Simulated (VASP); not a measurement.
# TiW (P-6m2) in VASP: relaxation of cell and atoms with PBEsol

Aim: the relaxation of cell and atoms of TiW with PBEsol.

All numbers are computed with VASP 6.6.1; they aren't measurements. Logs are shortened: lines on timing, memory, paths and dates and some standing lists are left out, and cuts for length are marked.

## 1. The cell of the first run

It takes space group P-6m2 (No. 187, hexagonal). The conventional cell has a = 2.834 Å, b = 2.834 Å, c = 4.782 Å, α = 90.00°, β = 90.00°, γ = 120.00°. Ti (site symmetry -6m2) has 6 Ti at 2.83 Å and 6 W at 2.90 Å within 3.7 Å. W (site symmetry -6m2) has 6 W at 2.83 Å and 6 Ti at 2.90 Å within 3.7 Å.

## 2. Relaxation of cell and atoms, PBEsol

The input, INCAR:

```
PREC     = Accurate       # precision mode
ENCUT    = 500            # plane-wave cutoff, eV
EDIFF    = 1E-7           # SCF threshold, eV
ISMEAR   = 0              # smearing method
SIGMA    = 0.1            # smearing width, eV
LREAL    = False          # projectors in reciprocal space
LASPH    = True           # aspherical terms in the spheres
NELM     = 120            # most SCF steps
ALGO     = Normal         # electronic algorithm
ISIF     = 3              # what is computed and relaxed
LWAVE    = False          # write WAVECAR
LCHARG   = False          # write CHGCAR
GGA      = PS             # functional
IBRION   = 2              # ionic algorithm
NSW      = 100            # ionic steps
EDIFFG   = -0.01          # ionic threshold
GGA_COMPAT= False        
NELMIN   = 4
```

The input, KPOINTS:

```
regular mesh
0
Gamma
  24 24 12
```

The input, POSCAR:

```
TiW
1.0
    2.8343920136      0.0000000000      0.0000000000
   -1.4171960068      2.4546554880      0.0000000000
    0.0000000000      0.0000000000      4.7816467084
Ti W
1 1
Direct
    0.3333333333      0.6666666667      0.5000000000
    0.6666666667      0.3333333333      0.0000000000
```

Potentials or basis: VASP PAW PBE potentials, release 64 (Ti_sv, W_sv).

The run is started by

```console
> cat potpaw_PBE.64/Ti_sv/POTCAR potpaw_PBE.64/W_sv/POTCAR > POTCAR
> mpirun -np 1 vasp_std > vasp.out
```

OUTCAR:

```text
PREC = Accurate
   ENCUT = 500
   EDIFF = 1E-7
   ISMEAR = 0
   LREAL = False
   LASPH = True
   NELM = 120
   ISIF = 3
   GGA = PS
   IBRION = 2
   NSW = 100
   EDIFFG = -0.01
   NELMIN = 4

 ion  position               nearest neighbor table
   1  0.333  0.667  0.500-   2 2.90   2 2.90   2 2.90   2 2.90   2 2.90   2 2.90
   2  0.667  0.333  0.000-   1 2.90   1 2.90   1 2.90   1 2.90   1 2.90   1 2.90

  LATTYP: Found a hexagonal cell.
 ALAT       =     2.8343920136
 C/A-ratio  =     1.6870096604

  Lattice vectors:

 A1 = (   2.8343920136,   0.0000000000,   0.0000000000)
 A2 = (  -1.4171960068,   2.4546554880,   0.0000000000)
 A3 = (   0.0000000000,   0.0000000000,   4.7816467084)

Analysis of symmetry for initial positions (statically):
=====================================================================
 Subroutine PRICEL returns:
 Original cell was already a primitive cell.

 Routine SETGRP: Setting up the symmetry group for a
 hexagonal supercell.

 Subroutine GETGRP returns: Found 12 space group operations
 (whereof 12 operations were pure point group operations)
 out of a pool of 24 trial point group operations.

The static configuration has the point symmetry D_3h.

Analysis of symmetry for dynamics (positions and initial velocities):
=====================================================================
 Subroutine PRICEL returns:
 Original cell was already a primitive cell.

 Routine SETGRP: Setting up the symmetry group for a
 hexagonal supercell.

 Subroutine GETGRP returns: Found 12 space group operations
 (whereof 12 operations were pure point group operations)
 out of a pool of 24 trial point group operations.

The dynamic configuration has the point symmetry D_3h.

 Subroutine INISYM returns: Found 12 space group operations
 (whereof 12 operations are pure point group operations),
 and found     1 'primitive' translations

----------------------------------------------------------------------------------------

                                     Primitive cell

  volume of cell :      33.2681

  direct lattice vectors                    reciprocal lattice vectors
     2.834392014  0.000000000  0.000000000     0.352809349  0.203694572  0.000000000
    -1.417196007  2.454655488  0.000000000     0.000000000  0.407389145  0.000000000
     0.000000000  0.000000000  4.781646708     0.000000000  0.000000000  0.209132975

  length of vectors
[... 86 lines left out ...]
   IBRION =      2    ionic relax: 0-MD 1-quasi-New 2-CG
   NFREE  =      1    steps in history (QN), initial steepest desc. (CG)
   ISIF   =      3    stress and relaxation
   ISYM   =      2    0-nonsym 1-usesym 2-fastsym
   POTIM  = 0.5000    time-step for ionic-motion
   TEBEG  =    0.0;   TEEND  =   0.0 temperature during run
   PSTRESS=    0.0 pullay stress
   NELECT =      26.0000    total number of electrons
   NUPDOWN=      -1.0000    fix difference up-down
   EMIN   =  10.00;   EMAX   =-10.00  energy-range for DOS
   EFERMI =   0.00;   METHOD = LEGACY
   ISMEAR =     0;   SIGMA  =   0.10  broadening in eV -4-tet -1-fermi 0-gaus
   EFERMI_NEDOS =   21; number of points for ismear=-14 and -15
   IALGO  =     38    algorithm
   IMIX   =      4    mixing-type and parameters
     AMIX     =   0.40;   BMIX     =  1.00
     AMIX_MAG =   1.60;   BMIX_MAG =  1.00
  volume/ion in A,a.u.               =      16.63       112.25
  Fermi-wavevector in a.u.,A,eV,Ry     =   1.507960  2.849632 30.938898  2.273945
  Thomas-Fermi vector in A             =   2.618478
   LORBIT       =      0    0 simple, 1 ext, 2 COOP (PROOUT), +10 PAW based schemes
   GGA     = PS    functional components
   LHFCALC =     F    Hartree Fock is set to
   AEXX    =    0.0000 exact exchange contribution
   IVDW    =     0    specifies the selected vdW correction
   LEPSILON=     F    determine dielectric tensor
   LRPA    =     F    only Hartree local field effects (RPA)
 conjugate gradient relaxation of ions
 non-spin polarized calculation
 Gauss-broadening in eV      SIGMA  =   0.10
  energy-cutoff  :      500.00
  volume of cell :       33.27
 maximum number of plane-waves:       860
 NGX is ok and might be reduce to    24
   NGX = 11   NGY = 11   NGZ = 17

--------------------------------------- Ionic step        1  -------------------------------------------

 number of electron      25.9999999 magnetization

 Free energy of the ion-electron system (eV)
  ---------------------------------------------------
  ext. energy  EPLUGINS =         0.00000000
  ---------------------------------------------------
  free energy    TOTEN  =       -21.57207551 eV

  energy without entropy =      -21.55686878  energy(sigma->0) =      -21.56447215

------------------------ aborting loop because EDIFF is reached ----------------------------------------

  FORCE on cell =-STRESS in cart. coord.  units (eV):
  Direction    XX          YY          ZZ          XY          YZ          ZX
  --------------------------------------------------------------------------------------
  -------------------------------------------------------------------------------------
  Total       -1.6724316     -1.6724316     -0.9114318     -0.0000000      0.0000000     -0.0000000
  in kB      -80.5435909    -80.5435909    -43.8941660     -0.0000000      0.0000000     -0.0000000
  external PRESSURE =     -68.3271159 kB  Pullay stress =       0.0000000 kB
[... 23 lines left out ...]
--------------------------------------- Ionic step        2  -------------------------------------------

 number of electron      26.0000005 magnetization

 E-fermi :  10.7976     XC(G=0): -13.2267

 val. band max:       10.7957567272   @ k =   0.1667   0.1667   0.0000
 cond. band min:      10.7986128947   @ k =   0.3750   0.2500   0.1667
 fundamental gap:      0.0028561675
 Fermi energy:        10.7975665119

 k-point     1 :       0.0000    0.0000    0.0000
  band No.  band energies     occupation
      1     -62.7232      2.00000
      2     -45.4939      2.00000
      3     -27.1229      2.00000
      4     -26.2776      2.00000
      5     -26.2776      2.00000
      6     -21.7652      2.00000
[... 650 lines left out ...]
--------------------------------------- Ionic step        7  -------------------------------------------

 number of electron      25.9999995 magnetization

 Free energy of the ion-electron system (eV)
  ---------------------------------------------------
  ext. energy  EPLUGINS =         0.00000000
  ---------------------------------------------------
  free energy    TOTEN  =       -21.60478543 eV

  energy without entropy =      -21.58880248  energy(sigma->0) =      -21.59679395

 E-fermi :   9.8834     XC(G=0): -12.8507

 val. band max:        9.8801307145   @ k =   0.3750   0.2500   0.1667
 cond. band min:       9.8842768946   @ k =   0.1250   0.0833   0.1667
 fundamental gap:      0.0041461801
 Fermi energy:         9.8833626015

 k-point     1 :       0.0000    0.0000    0.0000
  band No.  band energies     occupation
      1     -63.7415      2.00000
      2     -46.5217      2.00000
      3     -28.0680      2.00000
      4     -27.3661      2.00000
      5     -27.3661      2.00000
      6     -22.7985      2.00000
[... 500 lines left out ...]
  FREE ENERGIE OF THE ION-ELECTRON SYSTEM (eV)
  ---------------------------------------------------
  free  energy   TOTEN  =       -21.6047854261 eV

  energy  without entropy=      -21.5888024772  energy(sigma->0) =      -21.59679395

 reached required accuracy - stopping structural energy minimisation
```

CONTCAR:

```text
TiW
   1.00000000000000
     2.7737222653437543   -0.0000000000000000   -0.0000000000000000
    -1.3868611326718772    2.4021139447727933    0.0000000000000000
    -0.0000000000000000    0.0000000000000000    4.8220589072921012
  Ti              W
     1     1
Direct
     0.3333333332999970    0.6666666667000030    0.5000000000000000
     0.6666666667000030    0.3333333332999970    0.0000000000000000

  0.00000000E+00  0.00000000E+00  0.00000000E+00
  0.00000000E+00  0.00000000E+00  0.00000000E+00
```

Wall time 24 min (1 thread of Oxide Virtual Turin-like, shared host); peak memory 0.35 GiB.

What came out:

- Free energy: -21.6048 eV
- Relaxed volume: 16.06 Å³/atom
- Relaxed cell: a = 2.774 Å, b = 2.774 Å, c = 4.822 Å, α = 90.00°, β = 90.00°, γ = 120.00°
- Space group after relaxing (to 0.1 Å): P-6m2 (No. 187)
- Energy gained by relaxing: 16.4 meV/atom
- Ionic steps: 7
- Pressure after relaxing: 0.1 GPa
- Band gap on the k mesh: zero (bands 13 and 14 overlap by 1.97 eV)

The path:
```tsv
step	energy change (eV)	largest force (eV/Å)	pressure (GPa)	volume (Å³)
1	0.0000	0.0000	-6.83	33.27
2	0.0710	0.0000	16.14	29.96
3	-0.0284	0.0000	0.15	32.08
4	-0.0284	0.0000	0.30	32.06
5	-0.0316	0.0000	0.18	32.09
6	-0.0327	0.0000	0.08	32.13
7	-0.0327	0.0000	0.07	32.13
```

Final structure:
```
Ti W
1.0
     2.77372    0.00000    0.00000
    -1.38686    2.40211    0.00000
     0.00000    0.00000    4.82206
Ti W
1 1
Direct
  0.33333 0.66667 0.50000
  0.66667 0.33333 0.00000
```

Levels at points of the mesh, in eV from the Fermi level:
```
           k point  band 11  band 12  band 13  band 14  band 15  band 16
(0.00, 0.00, 0.00)    -0.28    -0.18    -0.18     0.07     1.10     1.10
(0.50, 0.00, 0.00)    -2.86    -0.62    -0.16     0.38     0.59     4.08
(0.00, 0.00, 0.50)    -1.89    -0.39    -0.30    -0.30     0.75     0.75
(0.50, 0.00, 0.50)    -2.39    -1.54     1.49     1.54     1.75     2.10
```

Caveat: the PAW data sets were made with another functional, which shifts forces and pressure a little; spin-orbit coupling is left out, which moves the levels of the heavy elements.
